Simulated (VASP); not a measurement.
# CrWO4 (Cmmm) in VASP: single point with PBEsol

Aim: the single point of CrWO4 with PBEsol.

Program: VASP 6.6.1. These are calculated values, not measurements. Logs are shortened: lines on timing, memory, paths and dates and some standing lists are left out, and cuts for length are marked.

### Step 1. The cell of the first run

It takes space group Cmmm (No. 65, orthorhombic). The conventional cell has a = 6.473 Å, b = 6.708 Å, c = 2.924 Å, α = 90.00°, β = 90.00°, γ = 90.00°. Cr (site symmetry mmm) has 6 O at 1.97 to 1.98 Å within 2.6 Å. Within 2.5 Å of W (site symmetry mmm) lie 6 O at 1.91 to 2.01 Å. Within 2.6 Å of O (site symmetry m2m) lie 1 Cr at 1.98 Å and 2 W at 2.01 Å. Within 2.5 Å of O (site symmetry 2mm) lie 1 W at 1.91 Å and 2 Cr at 1.97 Å.

### Step 2. Single point, PBEsol

INCAR reads:

```
SYSTEM = CrWO4
  ALGO = Normal
  EDIFF = 1E-7
  ENCUT = 520
  GGA = PS
  ISIF = 2
  ISMEAR = 0
  LASPH = .TRUE.
  LCHARG = .FALSE.
  LREAL = .FALSE.
  LWAVE = .FALSE.
  NBANDS = 34
  NELM = 100
  PREC = Accurate
  SIGMA = 0.1
```

KPOINTS reads:

```
k-points
0
G
  8 8 12
  0 0 0
```

POSCAR reads:

```
CrWO4
1.0
    3.2363172360     -3.3540971171      0.0000000000
    3.2363172360      3.3540971171      0.0000000000
    0.0000000000      0.0000000000      2.9235175399
Cr W O
1 1 4
Direct
    0.5000000000      0.5000000000      0.5000000000
    0.0000000000      0.0000000000      0.0000000000
    0.7953028250      0.2046971750      0.5000000000
    0.2046971750      0.7953028250      0.5000000000
    0.7049335500      0.7049335500      0.0000000000
    0.2950664500      0.2950664500      0.0000000000
```

Potentials or basis: VASP PAW PBE potentials, release 64 (Cr_pv, W_sv, O).

Launch:

```sh
cat potpaw_PBE.64/Cr_pv/POTCAR potpaw_PBE.64/W_sv/POTCAR potpaw_PBE.64/O/POTCAR > POTCAR
mpirun -np 1 vasp_std > vasp.out
```

OUTCAR:

```text
SYSTEM = CrWO4
   EDIFF = 1E-7
   ENCUT = 520
   GGA = PS
   ISIF = 2
   ISMEAR = 0
   LASPH = .TRUE.
   LREAL = .FALSE.
   NELM = 100
   PREC = Accurate

 ion  position               nearest neighbor table
   1  0.500  0.500  0.500-   5 1.97   6 1.97   5 1.97   6 1.97   3 1.98   4 1.98
   2  0.000  0.000  0.000-   5 1.91   6 1.91   3 2.01   4 2.01   3 2.01   4 2.01
   3  0.795  0.205  0.500-   1 1.98   2 2.01   2 2.01
   4  0.205  0.795  0.500-   1 1.98   2 2.01   2 2.01
   5  0.705  0.705  0.000-   2 1.91   1 1.97   1 1.97
   6  0.295  0.295  0.000-   2 1.91   1 1.97   1 1.97

  LATTYP: Found a base centered orthorhombic cell.
 ALAT       =     6.4726344720
 B/A-ratio  =     1.0363931817
 C/A-ratio  =     0.4516735114

  Lattice vectors:

 A1 = (   3.2363172360,  -3.3540971171,   0.0000000000)
 A2 = (   3.2363172360,   3.3540971171,   0.0000000000)
 A3 = (   0.0000000000,   0.0000000000,   2.9235175399)

Analysis of symmetry for initial positions (statically):
=====================================================================
 Subroutine PRICEL returns:
 Original cell was already a primitive cell.

 Routine SETGRP: Setting up the symmetry group for a
 base centered orthorhombic supercell.

 Subroutine GETGRP returns: Found  8 space group operations
 (whereof  8 operations were pure point group operations)
 out of a pool of  8 trial point group operations.

The static configuration has the point symmetry D_2h.

Analysis of symmetry for dynamics (positions and initial velocities):
=====================================================================
 Subroutine PRICEL returns:
 Original cell was already a primitive cell.

 Routine SETGRP: Setting up the symmetry group for a
 base centered orthorhombic supercell.

 Subroutine GETGRP returns: Found  8 space group operations
 (whereof  8 operations were pure point group operations)
 out of a pool of  8 trial point group operations.

The dynamic configuration has the point symmetry D_2h.

 Subroutine INISYM returns: Found  8 space group operations
 (whereof  8 operations are pure point group operations),
 and found     1 'primitive' translations

----------------------------------------------------------------------------------------

                                     Primitive cell
[... 93 lines left out ...]
   ISPIN  =      1    spin polarized calculation?
   LNONCOLLINEAR =      F non collinear calculations
   LSORBIT =      F    spin-orbit coupling
   LASPH  =      T    aspherical Exc in radial PAW
   ENCUT  =  520.0 eV  38.22 Ry    6.18 a.u.   8.67  8.67  5.44*2*pi/ulx,y,z
   NELM   =    100;   NELMIN=  2; NELMDL= -5     # of ELM steps
   EDIFF  = 0.1E-06   stopping-criterion for ELM
   LREAL  =      F    real-space projection
   EDIFFG = 0.1E-05   stopping-criterion for IOM
   NSW    =      0    number of steps for IOM
   IBRION =     -1    ionic relax: 0-MD 1-quasi-New 2-CG
   NFREE  =      0    steps in history (QN), initial steepest desc. (CG)
   ISIF   =      2    stress and relaxation
   ISYM   =      2    0-nonsym 1-usesym 2-fastsym
   POTIM  = 0.5000    time-step for ionic-motion
   TEBEG  =    0.0;   TEEND  =   0.0 temperature during run
   PSTRESS=    0.0 pullay stress
   NELECT =      50.0000    total number of electrons
   NUPDOWN=      -1.0000    fix difference up-down
   EMIN   =  10.00;   EMAX   =-10.00  energy-range for DOS
   EFERMI =   0.00;   METHOD = LEGACY
   ISMEAR =     0;   SIGMA  =   0.10  broadening in eV -4-tet -1-fermi 0-gaus
   EFERMI_NEDOS =   21; number of points for ismear=-14 and -15
   IALGO  =     38    algorithm
   IMIX   =      4    mixing-type and parameters
     AMIX     =   0.40;   BMIX     =  1.00
     AMIX_MAG =   1.60;   BMIX_MAG =  1.00
  volume/ion in A,a.u.               =      10.58        71.39
  Fermi-wavevector in a.u.,A,eV,Ry     =   1.511973  2.857215 31.103765  2.286062
  Thomas-Fermi vector in A             =   2.621959
   LORBIT       =      0    0 simple, 1 ext, 2 COOP (PROOUT), +10 PAW based schemes
   GGA     = PS    functional components
   LHFCALC =     F    Hartree Fock is set to
   AEXX    =    0.0000 exact exchange contribution
   IVDW    =     0    specifies the selected vdW correction
   LEPSILON=     F    determine dielectric tensor
   LRPA    =     F    only Hartree local field effects (RPA)
 non-spin polarized calculation
 Gauss-broadening in eV      SIGMA  =   0.10
  energy-cutoff  :      520.00
  volume of cell :       63.47
 maximum number of plane-waves:      1732
   NGX = 17   NGY = 17   NGZ = 11

 number of electron      49.9999996 magnetization

 Free energy of the ion-electron system (eV)
  ---------------------------------------------------
  ext. energy  EPLUGINS =         0.00000000
  ---------------------------------------------------
  free energy    TOTEN  =       -56.08433490 eV

  energy without entropy =      -56.05236117  energy(sigma->0) =      -56.06834804

 E-fermi :   6.6475     XC(G=0): -12.0355

 val. band max:        6.6468575489   @ k =   0.2500   0.2500   0.5000
 cond. band min:       6.6497015855   @ k =   0.3750   0.1250   0.0000
 fundamental gap:      0.0028440366
 Fermi energy:         6.6475075523

 k-point     1 :       0.0000    0.0000    0.0000
  band No.  band energies     occupation
      1     -69.1854      2.00000
      2     -37.1117      2.00000
      3     -37.0672      2.00000
      4     -37.0145      2.00000
      5     -33.5792      2.00000
      6     -33.2831      2.00000
[... 877 lines left out ...]
     33      12.2944      0.00000
     34      12.9921      0.00000

 [... further k-points ...]
[... 5 lines left out ...]
  --------------------------------------------------------------------------------------
  -------------------------------------------------------------------------------------
  Total        0.9571429     -3.1856234     -7.6237950      0.0000000      0.0000000      0.0000000
  in kB       24.1615596    -80.4160230   -192.4506459      0.0000000      0.0000000      0.0000000
  external PRESSURE =     -82.9017031 kB  Pullay stress =       0.0000000 kB

 VOLUME and BASIS-vectors are now :
 -----------------------------------------------------------------------------
  energy-cutoff  :      520.00
  volume of cell :       63.47
      direct lattice vectors                 reciprocal lattice vectors
     3.236317236 -3.354097117  0.000000000     0.154496597 -0.149071414  0.000000000
     3.236317236  3.354097117  0.000000000     0.154496597  0.149071414  0.000000000
     0.000000000  0.000000000  2.923517540     0.000000000  0.000000000  0.342053703

 POSITION                                       TOTAL-FORCE (eV/Angst)
 -----------------------------------------------------------------------------------
      3.23632      0.00000      1.46176         0.000000      0.000000     -0.000000
      0.00000      0.00000      0.00000        -0.000000      0.000000     -0.000000
      3.23632     -1.98095      1.46176         0.000000      0.805938     -0.000000
      3.23632      1.98095      1.46176         0.000000     -0.805938      0.000000
      4.56278      0.00000      0.00000        -0.946719      0.000000     -0.000000
      1.90986      0.00000      0.00000         0.946719      0.000000      0.000000
 -----------------------------------------------------------------------------------
    total drift:                                0.000000      0.000000      0.000000

  FREE ENERGIE OF THE ION-ELECTRON SYSTEM (eV)
  ---------------------------------------------------
  free  energy   TOTEN  =       -56.0843349032 eV

  energy  without entropy=      -56.0523611722  energy(sigma->0) =      -56.06834804
```

OSZICAR:

```text
N       E                     dE             d eps       ncg     rms          rms(c)
DAV:   1     0.567320364412E+03    0.56732E+03   -0.27090E+04 10012   0.163E+03
DAV:   2    -0.201869477122E+02   -0.58751E+03   -0.55595E+03 11026   0.483E+02
DAV:   3    -0.667656485906E+02   -0.46579E+02   -0.45613E+02 11466   0.142E+02
DAV:   4    -0.677069367388E+02   -0.94129E+00   -0.93066E+00 12064   0.205E+01
DAV:   5    -0.677244624876E+02   -0.17526E-01   -0.17508E-01 12890   0.269E+00    0.460E+01
DAV:   6    -0.759450456731E+02   -0.82206E+01   -0.11588E+02 11786   0.768E+01    0.535E+01
DAV:   7    -0.579928877332E+02    0.17952E+02   -0.49921E+01 11900   0.107E+02    0.216E+01
DAV:   8    -0.577426952090E+02    0.25019E+00   -0.33812E+01 11204   0.238E+01    0.125E+01
DAV:   9    -0.561576811269E+02    0.15850E+01   -0.46086E+00 11808   0.108E+01    0.282E+00
DAV:  10    -0.560935382067E+02    0.64143E-01   -0.18679E-01 12248   0.253E+00    0.129E+00
DAV:  11    -0.560849780792E+02    0.85601E-02   -0.23830E-02 12026   0.111E+00    0.497E-01
DAV:  12    -0.560844051470E+02    0.57293E-03   -0.21327E-03 13000   0.344E-01    0.206E-01
DAV:  13    -0.560843805511E+02    0.24596E-04   -0.10730E-03 12486   0.186E-01    0.877E-02
DAV:  14    -0.560843355192E+02    0.45032E-04   -0.20041E-04 11940   0.878E-02    0.224E-02
DAV:  15    -0.560843359270E+02   -0.40787E-06   -0.17660E-05 13436   0.266E-02    0.167E-02
DAV:  16    -0.560843350247E+02    0.90235E-06   -0.79478E-06 11542   0.175E-02    0.292E-03
DAV:  17    -0.560843349126E+02    0.11209E-06   -0.40315E-07 10502   0.387E-03    0.167E-03
DAV:  18    -0.560843349032E+02    0.93496E-08   -0.77287E-08  6008   0.198E-03
   1 F= -.56084335E+02 E0= -.56068348E+02  d E =-.319737E-01
```

stdout:

```text
POSCAR found type information on POSCAR CrW O
 POSCAR found :  3 types and       6 ions
 scaLAPACK will be used
 -----------------------------------------------------------------------------
|                                                                             |
|                                                                             |
|     You enforced a specific xc type in the INCAR file but a different       |
|     I HOPE YOU KNOW WHAT YOU ARE DOING!                                     |
|                                                                             |
 -----------------------------------------------------------------------------

 LDA part: xc-table for (Slater+PW92), standard interpolation
 POSCAR, INCAR and KPOINTS ok, starting setup
 FFT: planning ... GRIDC
 FFT: planning ... GRID_SOFT
 FFT: planning ... GRID
 WAVECAR not read
 entering main loop
```

Run time: 2.4 min. Hardware: 1 thread of Intel Xeon Platinum 8559C (Emerald Rapids), shared host; peak memory 0.38 GiB.

What came out:

- Free energy: -56.0843 eV
- Pressure: -8.3 GPa
- Largest force: 0.947 eV/Å
- Band gap on the k mesh: zero (bands 25 and 26 overlap by 0.72 eV)

Forces in eV/Å, atoms in the order of the input:
```
Cr   0.000  0.000  0.000
W    0.000  0.000  0.000
O    0.000  0.806  0.000
O    0.000 -0.806  0.000
O   -0.947  0.000  0.000
O    0.947  0.000  0.000
```

Levels at points of the mesh, in eV from the Fermi level:
```tsv
k point	band 21	band 22	band 23	band 24	band 25	band 26	band 27	band 28	band 29	band 30
(0.00, 0.00, 0.00)	-2.98	-2.95	-2.27	-1.35	-0.87	-0.32	-0.19	0.05	1.92	2.86
(0.50, 0.00, 0.00)	-3.99	-3.17	-2.97	-0.52	-0.41	0.18	0.59	1.53	2.09	2.49
(0.50, 0.50, 0.00)	-3.74	-3.69	-3.62	-1.39	-0.89	-0.16	0.08	0.84	2.43	2.60
(0.00, 0.00, 0.50)	-4.71	-3.84	-3.78	0.16	0.36	0.58	1.45	1.69	2.06	2.16
(0.50, 0.00, 0.50)	-4.29	-3.53	-3.36	-0.82	-0.73	0.36	1.22	1.84	1.90	2.30
(0.50, 0.50, 0.50)	-3.65	-3.06	-3.02	-0.15	0.21	0.38	0.87	0.89	2.22	2.49
```

Caveat: the cell stands under tension; the PAW data sets were made with another functional, which shifts forces and pressure a little; spin-orbit coupling is left out, which moves the levels of the heavy elements; the run has no spin polarisation; semilocal functionals often make such compounds metallic where correlation or magnetic order opens a gap, which also shifts bond lengths. Spin polarisation is off, so any magnetic state and its effect on volume and gap are missing.
